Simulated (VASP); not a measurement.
# KMgH3 (P4/mmm) in VASP: notebook, part 2 of 2

VASP 6.6.1. Earlier steps stand in the parts before.

### 4 Single point, r2SCAN (strain +0.000 along x and y, -0.050 along z)

POSCAR

```
KMgH3
1.0
    4.0250000000      0.0000000000      0.0000000000
    0.0000000000      4.0250000000      0.0000000000
    0.0000000000      0.0000000000      3.8237500000
K Mg H
1 1 3
Direct
    0.0000000000      0.0000000000      0.0000000000
    0.5000000000      0.5000000000      0.5000000000
    0.0000000000      0.5000000000      0.5000000000
    0.5000000000      0.0000000000      0.5000000000
    0.5000000000      0.5000000000      0.0000000000
```

INCAR.step1

```
SYSTEM = KMgH3
ALGO = Normal ; EDIFF = 1E-4
ENCUT = 520 ; GGA = PE
ISMEAR = 0 ; LASPH = .TRUE.
LCHARG = .FALSE. ; LREAL = .FALSE.
LWAVE = .TRUE. ; NBANDS = 15
NELM = 60 ; PREC = Accurate
SIGMA = 0.05
```

INCAR.step2

```
SYSTEM = KMgH3
ALGO = Normal ; EDIFF = 1E-7
ENCUT = 520 ; ISIF = 2
ISMEAR = 0 ; ISTART = 1
LASPH = .TRUE. ; LCHARG = .FALSE.
LMIXTAU = .TRUE. ; LREAL = .FALSE.
LWAVE = .FALSE. ; METAGGA = R2SCAN
NBANDS = 15 ; NELM = 60
PREC = Accurate ; SIGMA = 0.05
```

KPOINTS

```
k-points
0
G
  6 6 6
  0 0 0
```

Potentials or basis: VASP PAW PBE potentials, release 64 (K_sv, Mg, H).

Launch:

```sh
$ cat potpaw_PBE.64/K_sv/POTCAR potpaw_PBE.64/Mg/POTCAR potpaw_PBE.64/H/POTCAR > POTCAR
$ cp INCAR.step1 INCAR
$ mpirun -np 1 vasp_std > vasp.out
$ cp INCAR.step2 INCAR
$ mpirun -np 1 vasp_std > vasp.out
```

OUTCAR:

```text
SYSTEM = KMgH3
   EDIFF = 1E-7
   ENCUT = 520
   ISIF = 2
   ISMEAR = 0
   ISTART = 1
   LASPH = .TRUE.
   LREAL = .FALSE.
   METAGGA = R2SCAN
   NELM = 60
   PREC = Accurate

 ion  position               nearest neighbor table
   1  0.000  0.000  0.000-   2 3.43   2 3.43   2 3.43   2 3.43   2 3.43   2 3.43   2 3.43   2 3.43

   2  0.500  0.500  0.500-   5 1.91   5 1.91   3 2.01   4 2.01   4 2.01   3 2.01   1 3.43   1 3.43
                             1 3.43   1 3.43   1 3.43   1 3.43   1 3.43   1 3.43
   3  0.000  0.500  0.500-   2 2.01   2 2.01
   4  0.500  0.000  0.500-   2 2.01   2 2.01
   5  0.500  0.500  0.000-   2 1.91   2 1.91

  LATTYP: Found a simple tetragonal cell.
 ALAT       =     4.0250000000
 C/A-ratio  =     0.9500000000

  Lattice vectors:

 A1 = (   4.0250000000,   0.0000000000,   0.0000000000)
 A2 = (   0.0000000000,   4.0250000000,   0.0000000000)
 A3 = (   0.0000000000,   0.0000000000,   3.8237500000)

Analysis of symmetry for initial positions (statically):
=====================================================================
 Subroutine PRICEL returns:
 Original cell was already a primitive cell.

 Routine SETGRP: Setting up the symmetry group for a
 simple tetragonal supercell.

 Subroutine GETGRP returns: Found 16 space group operations
 (whereof 16 operations were pure point group operations)
 out of a pool of 16 trial point group operations.

The static configuration has the point symmetry D_4h.

Analysis of symmetry for dynamics (positions and initial velocities):
=====================================================================
 Subroutine PRICEL returns:
 Original cell was already a primitive cell.

 Routine SETGRP: Setting up the symmetry group for a
 simple tetragonal supercell.

 Subroutine GETGRP returns: Found 16 space group operations
 (whereof 16 operations were pure point group operations)
 out of a pool of 16 trial point group operations.

The dynamic configuration has the point symmetry D_4h.

 Subroutine INISYM returns: Found 16 space group operations
 (whereof 16 operations are pure point group operations),
 and found     1 'primitive' translations

----------------------------------------------------------------------------------------

                                     Primitive cell

  volume of cell :      61.9471

  direct lattice vectors                    reciprocal lattice vectors
     4.025000000  0.000000000  0.000000000     0.248447205  0.000000000  0.000000000
     0.000000000  4.025000000  0.000000000     0.000000000  0.248447205  0.000000000
     0.000000000  0.000000000  3.823750000     0.000000000  0.000000000  0.261523374

  length of vectors
     4.025000000  4.025000000  3.823750000     0.248447205  0.248447205  0.261523374

  position of ions in fractional coordinates (direct lattice)
     0.000000000  0.000000000  0.000000000
     0.500000000  0.500000000  0.500000000
     0.000000000  0.500000000  0.500000000
     0.500000000  0.000000000  0.500000000
[... 39 lines left out ...]
  0.166667  0.000000  0.000000      4.000000
  0.333333  0.000000  0.000000      4.000000
  0.500000  0.000000  0.000000      2.000000
  0.166667  0.166667  0.000000      4.000000
  0.333333  0.166667  0.000000      8.000000
[... 16 lines left out ...]
  0.333333  0.000000  0.333333      8.000000
  0.500000  0.000000  0.333333      4.000000
 [... further k-points ...]
   k-points           NKPTS =     40   k-points in BZ     NKDIM =     40   number of bands    NBANDS=     15
   number of dos      NEDOS =    301   number of ions     NIONS =      5
   total plane-waves  NPLWV =  25200
   dimension x,y,z NGX =    30 NGY =   30 NGZ =   28
   dimension x,y,z NGXF=    60 NGYF=   60 NGZF=   56
   ions per type =               1   1   3
   NGX,Y,Z   is equivalent  to a cutoff of  12.39, 12.39, 12.17 a.u.
   NGXF,Y,Z  is equivalent  to a cutoff of  24.78, 24.78, 24.35 a.u.
 SYSTEM =  KMgH3
   PREC   = accura    normal or accurate (medium, high low for compatibility)
   ISTART =      1    job   : 0-new  1-cont  2-samecut
   ICHARG =      0    charge: 1-file 2-atom 10-const
   ISPIN  =      1    spin polarized calculation?
   LNONCOLLINEAR =      F non collinear calculations
   LSORBIT =      F    spin-orbit coupling
   LASPH  =      T    aspherical Exc in radial PAW
   ENCUT  =  520.0 eV  38.22 Ry    6.18 a.u.   7.48  7.48  7.11*2*pi/ulx,y,z
   NELM   =     60;   NELMIN=  2; NELMDL=  0     # of ELM steps
   EDIFF  = 0.1E-06   stopping-criterion for ELM
   LREAL  =      F    real-space projection
   EDIFFG = 0.1E-05   stopping-criterion for IOM
   NSW    =      0    number of steps for IOM
   IBRION =     -1    ionic relax: 0-MD 1-quasi-New 2-CG
   NFREE  =      0    steps in history (QN), initial steepest desc. (CG)
   ISIF   =      2    stress and relaxation
   ISYM   =      2    0-nonsym 1-usesym 2-fastsym
   POTIM  = 0.5000    time-step for ionic-motion
   TEBEG  =    0.0;   TEEND  =   0.0 temperature during run
   PSTRESS=    0.0 pullay stress
   NELECT =      14.0000    total number of electrons
   NUPDOWN=      -1.0000    fix difference up-down
   EMIN   =  10.00;   EMAX   =-10.00  energy-range for DOS
   EFERMI =   0.00;   METHOD = LEGACY
   ISMEAR =     0;   SIGMA  =   0.05  broadening in eV -4-tet -1-fermi 0-gaus
   EFERMI_NEDOS =   21; number of points for ismear=-14 and -15
   IALGO  =     38    algorithm
   IMIX   =      4    mixing-type and parameters
     AMIX     =   0.40;   BMIX     =  1.00
     AMIX_MAG =   1.60;   BMIX_MAG =  1.00
  volume/ion in A,a.u.               =      12.39        83.61
  Fermi-wavevector in a.u.,A,eV,Ry     =   0.997188  1.884412 13.529417  0.994384
  Thomas-Fermi vector in A             =   2.129327
   LORBIT       =      0    0 simple, 1 ext, 2 COOP (PROOUT), +10 PAW based schemes
   METAGGA = R2SCAN    functional components
   LHFCALC =     F    Hartree Fock is set to
   AEXX    =    0.0000 exact exchange contribution
   IVDW    =     0    specifies the selected vdW correction
   LEPSILON=     F    determine dielectric tensor
   LRPA    =     F    only Hartree local field effects (RPA)
 non-spin polarized calculation
 Gauss-broadening in eV      SIGMA  =   0.05
  energy-cutoff  :      520.00
  volume of cell :       61.95
 maximum number of plane-waves:      1682
 NGX is ok and might be reduce to    30
   NGX = 15   NGY = 15   NGZ = 15

 number of electron      13.9999997 magnetization

 Free energy of the ion-electron system (eV)
  ---------------------------------------------------
  ext. energy  EPLUGINS =         0.00000000
  ---------------------------------------------------
  free energy    TOTEN  =       -22.30236698 eV

  energy without entropy =      -22.30236698  energy(sigma->0) =      -22.30236698

 E-fermi :  -0.0998     XC(G=0):  -8.9003

 val. band max:       -0.3578359801   @ k =   0.5000   0.0000   0.0000
 cond. band min:       2.9195087569   @ k =   0.5000   0.5000   0.5000
 fundamental gap:      3.2773447369
 Fermi energy:        -0.0997791339

 k-point     1 :       0.0000    0.0000    0.0000
  band No.  band energies     occupation
      1     -30.4220      2.00000
      2     -13.1213      2.00000
      3     -13.1213      2.00000
      4     -13.0755      2.00000
      5      -6.0004      2.00000
      6      -0.9325      2.00000
      7      -0.7342      2.00000
      8       6.0527      0.00000
      9       6.0527      0.00000
     10       6.8932      0.00000
     11       8.2924      0.00000
     12       8.9570      0.00000
     13       9.4177      0.00000
     14       9.8096      0.00000
[... 401 lines left out ...]
      2     -13.3118      2.00000
      3     -13.2822      2.00000
      4     -13.0777      2.00000
      5      -3.6963      2.00000
      6      -2.4532      2.00000
      7      -1.7340      2.00000
      8       4.6188      0.00000
      9       6.4607      0.00000
     10       6.6240      0.00000
     11       7.4469      0.00000
     12       8.6178      0.00000
     13       9.6967      0.00000
     14       9.9359      0.00000
     15      10.7978      0.00000

 [... further k-points ...]
[... 5 lines left out ...]
  --------------------------------------------------------------------------------------
  -------------------------------------------------------------------------------------
  Total       -0.0114262     -0.0114262      1.1533462      0.0000000      0.0000000      0.0000000
  in kB       -0.2955228     -0.2955228     29.8297090      0.0000000      0.0000000      0.0000000
  external PRESSURE =       9.7462211 kB  Pullay stress =       0.0000000 kB

 VOLUME and BASIS-vectors are now :
 -----------------------------------------------------------------------------
  energy-cutoff  :      520.00
  volume of cell :       61.95
      direct lattice vectors                 reciprocal lattice vectors
     4.025000000  0.000000000  0.000000000     0.248447205  0.000000000  0.000000000
     0.000000000  4.025000000  0.000000000     0.000000000  0.248447205  0.000000000
     0.000000000  0.000000000  3.823750000     0.000000000  0.000000000  0.261523374

 POSITION                                       TOTAL-FORCE (eV/Angst)
 -----------------------------------------------------------------------------------
      0.00000      0.00000      0.00000         0.000000      0.000000      0.000000
      2.01250      2.01250      1.91187         0.000000      0.000000      0.000000
      0.00000      2.01250      1.91187         0.000000      0.000000      0.000000
      2.01250      0.00000      1.91187         0.000000      0.000000      0.000000
      2.01250      2.01250      0.00000         0.000000      0.000000      0.000000
 -----------------------------------------------------------------------------------
    total drift:                                0.000000      0.000000     -0.000000

  FREE ENERGIE OF THE ION-ELECTRON SYSTEM (eV)
  ---------------------------------------------------
  free  energy   TOTEN  =       -22.3023669815 eV

  energy  without entropy=      -22.3023669815  energy(sigma->0) =      -22.30236698
```

Wall time 2.3 min (1 thread of Intel Xeon Platinum 8259CL at 2.50GHz (Skylake/Cascade Lake), shared host); peak memory 0.19 GiB.

What came out:

| Item | Value |
| --- | --- |
| Free energy | -22.3024 eV |
| Pressure | 1.0 GPa |
| Band gap on the k mesh | 3.28 eV, indirect (least direct gap 5.37 eV) |

Levels at points of the mesh, in eV from the valence-band top:
| k point | band 5 | band 6 | band 7 | band 8 | band 9 | band 10 |
| --- | --- | --- | --- | --- | --- | --- |
| (0.00, 0.00, 0.00) | -5.64 | -0.57 | -0.38 | 6.41 | 6.41 | 7.25 |
| (0.50, 0.00, 0.00) | -3.99 | -2.78 | 0.00 | 5.85 | 6.53 | 6.62 |
| (0.50, 0.50, 0.00) | -3.13 | -1.93 | -1.93 | 4.30 | 7.32 | 8.03 |
| (0.00, 0.00, 0.50) | -3.65 | -2.86 | -0.02 | 5.98 | 5.98 | 6.55 |
| (0.50, 0.00, 0.50) | -2.82 | -2.11 | -1.82 | 4.32 | 7.17 | 7.45 |
| (0.50, 0.50, 0.50) | -2.26 | -2.09 | -2.09 | 3.28 | 6.42 | 6.42 |

Caveat: the cell differs from its parent crystal (strain +0.000 along x and y, -0.050 along z); the PAW data sets were made with another functional, which shifts forces and pressure a little. A k mesh can miss the band edges.

### 5 Single point, r2SCAN (strain -0.025 along x and y, +0.000 along z)

Changes to POSCAR since step 4:

```diff
@@ -2,5 +2,5 @@
 1.0
-    4.0250000000      0.0000000000      0.0000000000
-    0.0000000000      4.0250000000      0.0000000000
-    0.0000000000      0.0000000000      3.8237500000
+    3.9243750000      0.0000000000      0.0000000000
+    0.0000000000      3.9243750000      0.0000000000
+    0.0000000000      0.0000000000      4.0250000000
 K Mg H
```

INCAR.step1

```
PREC = Accurate
ENCUT = 520
ISMEAR = 0
SIGMA = 0.05
LREAL = F
LASPH = T
NELM = 100
NBANDS = 15
GGA = PE
ALGO = Normal
EDIFF = 1E-4
LWAVE = T
LCHARG = F
```

INCAR.step2

```
PREC = Accurate
ENCUT = 520
EDIFF = 1E-7
ISMEAR = 0
SIGMA = 0.05
LREAL = F
LASPH = T
NELM = 100
ALGO = Normal
ISIF = 2
LWAVE = F
LCHARG = T
METAGGA = R2SCAN
LMIXTAU = T
LELF = T
LVHAR = T
NBANDS = 15
ISTART = 1
```

KPOINTS

```
Automatic mesh
0
Gamma
  6 6 6
```

Launch:

```sh
$ cat potpaw_PBE.64/K_sv/POTCAR potpaw_PBE.64/Mg/POTCAR potpaw_PBE.64/H/POTCAR > POTCAR
$ cp INCAR.step1 INCAR
$ mpirun -np 1 vasp_std > vasp.out
$ cp INCAR.step2 INCAR
$ mpirun -np 1 vasp_std > vasp.out
```

Run time: 2.4 min. Hardware: 1 thread of Intel Xeon Platinum 8259CL at 2.50GHz (Skylake/Cascade Lake), shared host; peak memory 0.2 GiB.

Results (log left out):

| Item | Value |
| --- | --- |
| Free energy | -22.3175 eV |
| Pressure | 0.9 GPa |
| Band gap on the k mesh | 3.26 eV, indirect (least direct gap 5.37 eV) |

Stress tensor (GPa, compression positive):
```
 1.33  0.00  0.00
 0.00  1.33  0.00
 0.00  0.00 -0.09
```

Levels at points of the mesh, in eV from the valence-band top:
```tsv
k point	band 4	band 5	band 6	band 7	band 8	band 9	band 10	band 11
(0.00, 0.00, 0.00)	-12.75	-5.64	-0.53	-0.42	6.41	6.81	6.81	8.81
(0.50, 0.00, 0.00)	-12.72	-3.82	-2.82	-0.02	5.91	6.28	6.53	8.60
(0.50, 0.50, 0.00)	-12.72	-2.83	-1.97	-1.97	4.31	7.15	7.51	7.51
(0.00, 0.00, 0.50)	-12.73	-3.98	-2.78	0.00	6.22	6.22	6.54	8.67
(0.50, 0.00, 0.50)	-12.70	-2.98	-2.02	-1.88	4.30	7.24	7.72	7.79
(0.50, 0.50, 0.50)	-12.89	-2.18	-2.18	-2.11	3.26	6.41	6.54	6.54
```

Caveat: the cell differs from its parent crystal (strain -0.025 along x and y, +0.000 along z); the PAW data sets were made with another functional, which shifts forces and pressure a little.

### 6 Single point, r2SCAN (strain +0.000 along x and y, -0.025 along z)

Changes to POSCAR since step 5:

```diff
@@ -2,5 +2,5 @@
 1.0
-    3.9243750000      0.0000000000      0.0000000000
-    0.0000000000      3.9243750000      0.0000000000
-    0.0000000000      0.0000000000      4.0250000000
+    4.0250000000      0.0000000000      0.0000000000
+    0.0000000000      4.0250000000      0.0000000000
+    0.0000000000      0.0000000000      3.9243750000
 K Mg H
```

INCAR.step1

```
  PREC = Accurate
  ENCUT = 520
  ISMEAR = 0
  SIGMA = 0.05
  LREAL = False
  LASPH = True
  NELM = 60
  NBANDS = 15
  GGA = PE
  ALGO = Normal
  EDIFF = 1E-4
  LWAVE = True
  LCHARG = False
```

INCAR.step2

```
  PREC = Accurate
  ENCUT = 520
  EDIFF = 1E-6
  ISMEAR = 0
  SIGMA = 0.05
  LREAL = False
  LASPH = True
  NELM = 60
  ALGO = Normal
  ISIF = 2
  LWAVE = False
  LCHARG = False
  METAGGA = R2SCAN
  LMIXTAU = True
  NBANDS = 15
  ISTART = 1
```

KPOINTS

```
regular mesh
0
Gamma
  6 6 6
```

Potentials or basis: VASP PAW PBE potentials, release 64 (K_sv, Mg, H).

Launch:

```sh
$ cat potpaw_PBE.64/K_sv/POTCAR potpaw_PBE.64/Mg/POTCAR potpaw_PBE.64/H/POTCAR > POTCAR
$ cp INCAR.step1 INCAR
$ mpirun -np 1 vasp_std > vasp.out
$ cp INCAR.step2 INCAR
$ mpirun -np 1 vasp_std > vasp.out
```

Run time: 2.3 min. Hardware: 1 thread of Intel Xeon Platinum 8259CL at 2.50GHz (Skylake/Cascade Lake), shared host; peak memory 0.2 GiB.

Results (log left out):

```yaml
Free_energy: -22.3221 eV
Pressure: -0.1 GPa
Band_gap_on_the_k_mesh: 3.17 eV, indirect (least direct gap 5.25 eV)
```

Stress tensor (GPa, compression positive):
```
-0.59  0.00  0.00
 0.00 -0.59  0.00
 0.00  0.00  0.75
```

Levels at points of the mesh, in eV from the valence-band top:
```tsv
k point	band 4	band 5	band 6	band 7	band 8	band 9	band 10	band 11
(0.00, 0.00, 0.00)	-12.76	-5.55	-0.50	-0.40	6.44	6.44	6.85	8.75
(0.50, 0.00, 0.00)	-12.74	-3.89	-2.74	0.00	5.96	6.33	6.54	8.51
(0.50, 0.50, 0.00)	-12.73	-2.97	-1.93	-1.93	4.29	7.12	7.82	7.82
(0.00, 0.00, 0.50)	-12.76	-3.73	-2.78	-0.01	6.02	6.02	6.54	8.40
(0.50, 0.00, 0.50)	-12.74	-2.82	-2.01	-1.87	4.30	7.03	7.54	7.61
(0.50, 0.50, 0.50)	-12.91	-2.16	-2.08	-2.08	3.17	6.38	6.38	6.50
```

Caveat: the cell differs from its parent crystal (strain +0.000 along x and y, -0.025 along z); the PAW data sets were made with another functional, which shifts forces and pressure a little.

### 7 Summary

```tsv
cell	gap on the mesh (eV)	pressure (GPa)
a = 3.824, b = 3.824, c = 4.025 Å, 5 atoms	3.46	3.3
a = 3.924, b = 3.924, c = 3.824 Å, 5 atoms	3.47	3.2
a = 4.025, b = 4.025, c = 3.824 Å, 5 atoms	3.28	1.0
a = 3.924, b = 3.924, c = 4.025 Å, 5 atoms	3.26	0.9
a = 4.025, b = 4.025, c = 3.924 Å, 5 atoms	3.17	-0.1
```

Alike in all rows: task single point; level r2SCAN; potentials or basis VASP PAW PBE potentials, release 64 (K_sv, Mg, H); no spin polarisation; k mesh 6 × 6 × 6; cutoff (eV) 520; smearing gaussian 0.05 eV.

Caveats: the PAW data sets were made with another functional, which shifts forces and pressure a little.

Absolute energies hang on the potentials; compare differences alone.
